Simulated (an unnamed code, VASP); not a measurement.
# Cross-check of TlBr between VASP and the unnamed code

One calculation is typed for both programs; each brings its own data sets and cutoff. How far apart do they land?

Calculated with the unnamed code; plane waves, with VASP 6.6.1 beside it; single point at PBEsol.

**1. Starting point**

It takes space group Pm-3m (No. 221, cubic). The conventional cell has a = 3.980 Å, b = 3.980 Å, c = 3.980 Å, α = 90.00°, β = 90.00°, γ = 90.00°. Nearest to Tl lie 8 Br at 3.45 Å. Br has 8 Tl at 3.45 Å nearest. Farther neighbours and most contacts between anions are not listed.

Coordinates:

```xyz
2
Lattice="3.9800 0.0000 0.0000 0.0000 3.9800 0.0000 0.0000 0.0000 3.9800" Properties=species:S:1:pos:R:3 pbc="T T T"
Tl    0.0000    0.0000    0.0000
Br    1.9900    1.9900    1.9900
```

**2. VASP: single point, PBEsol**

A single point gives forces, pressure and levels at one fixed geometry, so differences don't come from the geometry; what else differs is listed under the comparison.

Lines of VASP's logs that name or quote its potential files are left out.

The input, INCAR:

```
SYSTEM = TlBr
PREC = Accurate
ENCUT = 400
EDIFF = 1E-05
NELM = 100
ISMEAR = 0
SIGMA = 0.05
LREAL = .FALSE.
ALGO = Normal
GGA = PS
NBANDS = 16
LORBIT = 11
LWAVE = .FALSE.
LCHARG = .FALSE.
KPAR = 4
```

The input, POSCAR:

```
TlBr
1.0
    3.9800000000      0.0000000000      0.0000000000
    0.0000000000      3.9800000000      0.0000000000
    0.0000000000      0.0000000000      3.9800000000
Tl Br
1 1
Direct
    0.0000000000      0.0000000000      0.0000000000
    0.5000000000      0.5000000000      0.5000000000
```

The input, KPOINTS:

```
Automatic mesh
0
Gamma
6 6 6
0 0 0
```

Potentials, in the order of the species: Tl_d and Br (PBE family, release 64).

The run is started by

```sh
> mpirun -np 4 vasp_std
```

Numbers of over 12 decimals in the logs are rounded to 6 here.

The program printed:

```text
[banner, memory and clock lines left out]
running    4 mpi-ranks, on    1 nodes
 distrk:  each k-point on    1 cores,    4 groups
 distr:  one band on    1 cores,    1 groups

 POSCAR found type information on POSCAR TlBr
 POSCAR found :  2 types and       2 ions
|                                                                             |
|               ----> ADVICE to this user running VASP <----                  |
|                                                                             |
|     You enforced a specific xc type in the INCAR file but a different       |
|     [... a line on the potential file left out ...]
|     I HOPE YOU KNOW WHAT YOU ARE DOING!                                     |
|                                                                             |

 LDA part: xc-table for (Slater+PW92), standard interpolation
 POSCAR, INCAR and KPOINTS ok, starting setup
 FFT: planning ... GRIDC
 FFT: planning ... GRID_SOFT
 FFT: planning ... GRID
 WAVECAR not read
 entering main loop
       N       E                     dE             d eps       ncg     rms          rms(c)
DAV:   1     0.805699421870E+02    0.80570E+02   -0.85175E+03   656   0.865E+02
DAV:   2    -0.362627227639E+01   -0.84196E+02   -0.81371E+02   832   0.205E+02
DAV:   3    -0.624448305740E+01   -0.26182E+01   -0.26152E+01   752   0.326E+01
DAV:   4    -0.625635876943E+01   -0.11876E-01   -0.11875E-01   848   0.273E+00
DAV:   5    -0.625648221498E+01   -0.12345E-03   -0.12344E-03   744   0.255E-01    0.284E+00
DAV:   6    -0.604215614497E+01    0.21433E+00   -0.34858E-01   704   0.314E+00    0.160E+00
DAV:   7    -0.601980282814E+01    0.22353E-01   -0.10156E-01   704   0.148E+00    0.851E-01
DAV:   8    -0.601918036948E+01    0.62246E-03   -0.14113E-02   768   0.792E-01    0.182E-01
DAV:   9    -0.601889867013E+01    0.28170E-03   -0.12801E-03   720   0.198E-01    0.678E-02
DAV:  10    -0.601897222132E+01   -0.73551E-04   -0.16256E-04   752   0.697E-02    0.225E-02
DAV:  11    -0.601896941284E+01    0.28085E-05   -0.11216E-05   496   0.220E-02
   1 F= -.60189694E+01 E0= -.60189694E+01  d E =-.263205E-13
```

OUTCAR, selected parts (step 2):

```text
ion  position               nearest neighbor table
   1  0.000  0.000  0.000-   2 3.45   2 3.45   2 3.45   2 3.45   2 3.45   2 3.45   2 3.45   2 3.45

  LATTYP: Found a simple cubic cell.
 ALAT       =     3.9800000000

 Subroutine GETGRP returns: Found 48 space group operations
 (whereof 48 operations were pure point group operations)

The static configuration has the point symmetry O_h .

 Found     20 irreducible k-points:

   k-points           NKPTS =     20   k-points in BZ     NKDIM =     20   number of bands    NBANDS=     16

   dimension x,y,z NGX =    28 NGY =   28 NGZ =   28
   dimension x,y,z NGXF=    56 NGYF=   56 NGZF=   56

   ENCUT  =  400.0 eV  29.40 Ry    5.42 a.u.   6.49  6.49  6.49*2*pi/ulx,y,z

   NELECT =      20.0000    total number of electrons

 k-points in reciprocal lattice and weights: Automatic mesh
   0.00000000  0.00000000  0.00000000       0.005
   0.16666667  0.00000000  0.00000000       0.028
   0.33333333  0.00000000  0.00000000       0.028
   0.50000000  0.00000000  0.00000000       0.014
   0.16666667  0.16666667  0.00000000       0.056
   0.33333333  0.16666667  0.00000000       0.111
   0.50000000  0.16666667  0.00000000       0.056
   0.33333333  0.33333333  0.00000000       0.056
   0.50000000  0.33333333  0.00000000       0.056
[...]
0.50000000  0.50000000  0.33333333       0.028
   0.50000000  0.50000000  0.50000000       0.005

 average (electrostatic) potential at core
       1 -85.6794       2 -62.0847

 E-fermi :   2.4890

 k-point     1 :       0.0000    0.0000    0.0000
  band No.  band energies     occupation
    ...
      6      -7.6296      2.00000
      7      -2.4625      2.00000
      8       0.9340      2.00000
      9       0.9340      2.00000
     10       0.9340      2.00000
     11       9.1176      0.00000
     12       9.1176      0.00000
     13       9.4207      0.00000
     14       9.4207      0.00000
     15       9.4207      0.00000
    ...

 k-point     2 :       0.1667    0.0000    0.0000
  band No.  band energies     occupation
    ...
      6      -7.6282      2.00000
      7      -2.6901      2.00000
      8       1.0514      2.00000
      9       1.0514      2.00000
     10       1.0851      2.00000
     11       7.3656      0.00000
     12       9.0447      0.00000
     13       9.0447      0.00000
     14       9.2896      0.00000
     15      10.6369      0.00000
    ...

 k-point     3 :       0.3333    0.0000    0.0000
  band No.  band energies     occupation
    ...
      6      -7.6254      2.00000
      7      -3.1324      2.00000
      8       1.3062      2.00000
      9       1.3062      2.00000
     10       1.6339      2.00000
     11       5.1944      0.00000
     12       8.3055      0.00000
     13       8.3055      0.00000
     14       9.7530      0.00000
     15      12.9713      0.00000
    ...

  Total       -0.4813662     -0.4813662     -0.4813662     -0.0000000      0.0000000     -0.0000000
  in kB      -12.2331129    -12.2331129    -12.2331129     -0.0000000      0.0000000     -0.0000000
  external PRESSURE =     -12.2331129 kB  Pullay stress =       0.0000000 kB

  energy-cutoff  :      400.00
  volume of cell :       63.04
      direct lattice vectors                 reciprocal lattice vectors
     3.980000000  0.000000000  0.000000000     0.251256281  0.000000000  0.000000000
     0.000000000  3.980000000  0.000000000     0.000000000  0.251256281  0.000000000
     0.000000000  0.000000000  3.980000000     0.000000000  0.000000000  0.251256281

 POSITION                                       TOTAL-FORCE (eV/Angst)
 -----------------------------------------------------------------------------------
      0.00000      0.00000      0.00000         0.000000      0.000000      0.000000
      1.99000      1.99000      1.99000         0.000000      0.000000      0.000000
 -----------------------------------------------------------------------------------
    total drift:                                0.000000      0.000000      0.000000

  FREE ENERGIE OF THE ION-ELECTRON SYSTEM (eV)
  ---------------------------------------------------
  free  energy   TOTEN  =        -6.0189694128 eV

  energy  without entropy=       -6.0189694128  energy(sigma->0) =       -6.01896941

 total charge
# of ion       s       p       d       tot
------------------------------------------
    1        1.296   0.134   9.663  11.093
    2        1.608   3.198   0.007   4.812
--------------------------------------------------
tot          2.903   3.332   9.671  15.905

[... 3 further parts left out ...]
```

The run ends at a pressure of -1.22 GPa.

**3. The unnamed code: single point, PBEsol**

The unnamed code runs on its default PAW (the set named soft_2) files.

The same cell, functional, mesh and smearing now go to the unnamed code, which takes its cutoff from its data sets.

The input, input.yaml:

```yaml
crystal:
  lattice:
    - [3.98, 0.0, 0.0]
    - [0.0, 3.98, 0.0]
    - [0.0, 0.0, 3.98]
  atoms:
    - { symbol: Tl, position: [0.0, 0.0, 0.0] }
    - { symbol: Br, position: [0.5, 0.5, 0.5] }
hamiltonian:
  xc: pbesol
  pseudopotentials: { kind: paw }
kpoints:
  mp_grid: { grid: [6, 6, 6] }
scf:
  occupations: { method: gaussian, width: 0.05 }
  n_extra_bands: 4
output:
  forces: true
  stress: true
  eigenvalues: true
```

The run is started by

```sh
> dft run input.yaml --threads 2 --pin off --max-ram 4608MiB --backend cpu --events-out ev --progress --plain --runs-dir out
```

The program printed:

```text
scf.n_extra_bands = 4 over 10 filled bands (N_el = 20.0): the run solves 14 bands
Engine: dft, aarch64-unknown-linux-gnu
Pseudopotentials: kind: paw
Pseudopotential: Tl, paw, valence charge 13, recommended cutoff 420 eV (normal), Tl.paw
Pseudopotential: Br, paw, valence charge 7, recommended cutoff 420 eV (normal), Br.paw
Functional definition: PBEsol
  exchange = pbesol_x
  correlation = pbesol_c
Crystal: 2 atoms, lattice volume = 63.045 Å³
Basis set: ecut = 420 eV, 1237 PW (Γ), exchange–correlation on 54×54×54 points (8 copies of the dense FFT grid, shifted against one another)
Bands: 14, of which v1, the nominal top of the filled ones, is band 10 counted from 1 (9 counted from 0)
Symmetry: 48 space group operations
Space group: Pm-3m (ITA 221), of the structure as read, at distance tolerance 4.0e-5 Å
k-points: 20 of 216
Non-local potential: Tl, projectors of the file, l = 0: 2, l = 1: 2, l = 2: 2, l = 3: 1
Non-local potential: Br, projectors of the file, l = 0: 2, l = 1: 2, l = 2: 2
PAW form: soft (Blöchl's): semilocal exchange-correlation on the pseudo side does not see the compensation charge
PAW frozen core: Tl, regenerated for the run's functional, and the local potential with it (the file was generated under x = pbe(κ = 0.804, μ = 0.219515), c = pbe(β = 0.066725))
PAW frozen core: Br, regenerated for the run's functional, and the local potential with it (the file was generated under x = pbe(κ = 0.804, μ = 0.219515), c = pbe(β = 0.066725))
PAW one-centre angular grid: Tl, 590 points (default); XC on 64 Gauss nodes
PAW one-centre angular grid: Br, 110 points (default); XC on 64 Gauss nodes
Initial density: superposition of atomic densities (neutral atoms: chi_scale 0, normalization atom), corrected by the library's trained network
Initial wavefunctions: pseudopotential atomic-orbital guess
Functional: x = pbesol(κ = 0.804, μ = 0.123457), c = pbesol(β = 0.046)
SCF iter   1: F=—  HF=-14033.688892 eV  |F-HF|=—  |Δ(HF+E_count)|=         —  Δρ=2.31e-3  dr2=5.60e-3  ethr=1.77e-3  ⟨swp⟩=6.7  Hψ=1635  notcnv=0
preconditioner: auto → Resta (q_TF=auto, 2.253 Å⁻¹)  ε∞=3.6  [insulator: Δε(μ)=1.680 eV  Ē_g=12.898 eV  σ=0.050 eV  W_gap=1.00  n_scr=18 (ndim 8)  ℏωp=20.9 eV  f_vac=0.000  D(μ)=0.00/eV (n_scr^D=0)  ε∞_Penn≈3.6]
SCF iter   2: F=—  HF=-14033.685780 eV  |F-HF|=—  |Δ(HF+E_count)|=   3.11e-3  Δρ=1.47e-3  dr2=2.70e-3  ethr=2.80e-5  ⟨swp⟩=2.3  Hψ=645  notcnv=0
SCF iter   3: F=—  HF=-14033.685571 eV  |F-HF|=—  |Δ(HF+E_count)|=   2.09e-4  Δρ=1.01e-3  dr2=1.12e-3  ethr=1.35e-5  ⟨swp⟩=2.0  Hψ=480  notcnv=0
SCF iter   4: F=—  HF=-14033.685222 eV  |F-HF|=—  |Δ(HF+E_count)|=   3.48e-4  Δρ=2.91e-4  dr2=7.23e-5  ethr=5.60e-6  ⟨swp⟩=2.1  Hψ=348  notcnv=0
SCF iter   5: F=—  HF=-14033.685204 eV  |F-HF|=—  |Δ(HF+E_count)|=   1.82e-5  Δρ=4.28e-5  dr2=2.24e-6  ethr=3.61e-7  ⟨swp⟩=2.0  Hψ=480  notcnv=0
SCF iter   6: F=-14033.685204 eV  HF=-14033.685204 eV  |F-HF|=1.61e-8  |Δ(HF+E_count)|=   2.24e-7  Δρ=8.58e-6  dr2=8.87e-8  ethr=5.00e-10  ⟨swp⟩=4.2  Hψ=1218  notcnv=0
SCF 1 converged in 6 iterations: F = -14033.685204 eV  dr2 = 8.87e-8
  greatest PAW one-centre occupation: 0.966 electrons in one spin orbital (limit 2), on the Tl atom at site 0 (counted from 0), in its partial waves of l = 2
SCF converged after 6 iterations
Free energy (F): -14033.685204 eV
Harris-Foulkes:  -14033.685204 eV  (|F-HF|=1.61e-8)
Internal energy: -14033.685204 eV  (E = F + TS)
E sigma→0 (E₀):  -14033.685204 eV
Fermi energy:    5.881816 eV
--- Per-component energies (eV) ---
  E_band       = -44.083874
  E_kinetic    = 464.048808
  E_local      = -1222.641327  (includes V_loc(G=0)·N_el)
  E_nonlocal   = 390.343945
  E_hartree    = 425.787145
  E_xc         = -490.230076
  E_vxc        = -245.601643  (∫ρ·V_xc dr)
  E_paw        = -12218.173638  (= ΣΔE_a)
  E_vpaw       = -281.808947  (= ΣTr[D̂ρ^β])
  E_aug_tail   = 0.000033  (compensation charges beyond the density's cutoff)
  E_ewald      = -1382.950630
  E_core_change = 0.130535  (= ΣΔE_core)
  E_smearing   = -0.000000  (= −TS)
  E_closure    = -0.000000  (closes the sum)
  Σ components = -14033.685204   (vs F -14033.685204, Δ=0.00e0)
--- Forces (eV/Å), atoms counted from 1 ---
  atom   1  Tl    -0.00000000    -0.00000000     0.00000000
  atom   2  Br     0.00000000    -0.00000000    -0.00000000
  max |Σ_I F_I| component: 1.50e-30 eV/Å
--- Stress (GPa, compression-positive) ---
       -1.171255      -0.000000       0.000000
        0.000000      -1.171255       0.000000
        0.000000       0.000000      -1.171255
  P = ⅓ Tr σ = -1.1713 GPa (-11.713 kbar)
--- Band table (eV; the first three rows and the last of 20) ---
  k-point 0: bands = [... 6 lower, 0.3117, 3.6990, 3.6990, 3.6990, 11.8820, 11.8820, 12.1872, 12.1872]
  k-point 1: bands = [... 6 lower, 0.0834, 3.8162, 3.8162, 3.8512, 10.1324, 11.8116, 11.8116, 12.0543]
  k-point 2: bands = [... 6 lower, -0.3598, 4.0708, 4.0708, 4.4023, 7.9615, 11.0731, 11.0731, 12.5194]
  k-point 19: bands = [... 6 lower, 2.2456, 3.0730, 3.0730, 3.0730, 7.0478, 7.0478, 7.0478, 17.6617]
```

Elapsed: 0.83 s, on 2 threads of Arm Neoverse V1, shared host; peak memory 0.29 GiB.

The run ends at a pressure of -1.17 GPa.

**4. Comparison**

Known differences besides the PAW data sets themselves: the cutoff is 420 eV in the unnamed code and 400 eV in VASP; the unnamed code makes its cores anew for this functional, VASP keeps those of its PBE data sets; VASP leaves aspherical gradient terms in its spheres out (LASPH is not set), the unnamed code keeps them. Total energies have different zeros and are not compared.

The two programs side by side:

| quantity | unnamed code | VASP | difference |
| --- | --- | --- | --- |
| pressure (GPa) | -1.17 | -1.22 | +0.05 |
| gap on the k mesh (eV) | 1.729 | 1.733 | -0.004 |

The unnamed code's pressure holds a Pulay correction of 0.02 GPa; VASP's holds none.

**5. Further runs**

An all-electron run, which needs no data sets, serves as referee.

| run | difference in gap on the k mesh (eV) |
| --- | --- |
| as above | -0.0044 |
| unnamed code's all-electron LAPW method | -0.0047 |

The further unnamed-code run took 4.6 s on 2 threads of Arm Neoverse V1, shared host.

**6. What came out**

```
difference in gap on the k mesh (single point, PBEsol) : -0.0044 eV
```

The difference in gap on the k mesh is -0.0044 eV (single point, PBEsol), within the 0.08 eV picked in this series as the mark of a large difference. For single point, PBEsol: no further run halves the difference in gap on the k mesh; only the unnamed code's side was varied. The all-electron run, which needs no data set, lies 0.0047 eV from VASP and 2.7e-4 eV from the unnamed code's PAW result, so it sides with the unnamed code. How closely two codes agree says nothing of how well the functional describes the real material.

[Lines on the potential files, build, host, timing and source positions are cut from VASP's logs without a mark.]

[Logs are printed without paths, hosts, clocks, repeated set-up lines and the standing remarks that a program may print on its own settings, such as how far it seeks lower states.]

[Hosts, paths, dates, database ids (printed as entryN), source tags and the programs' standing remarks are cut or masked in the printed files.]
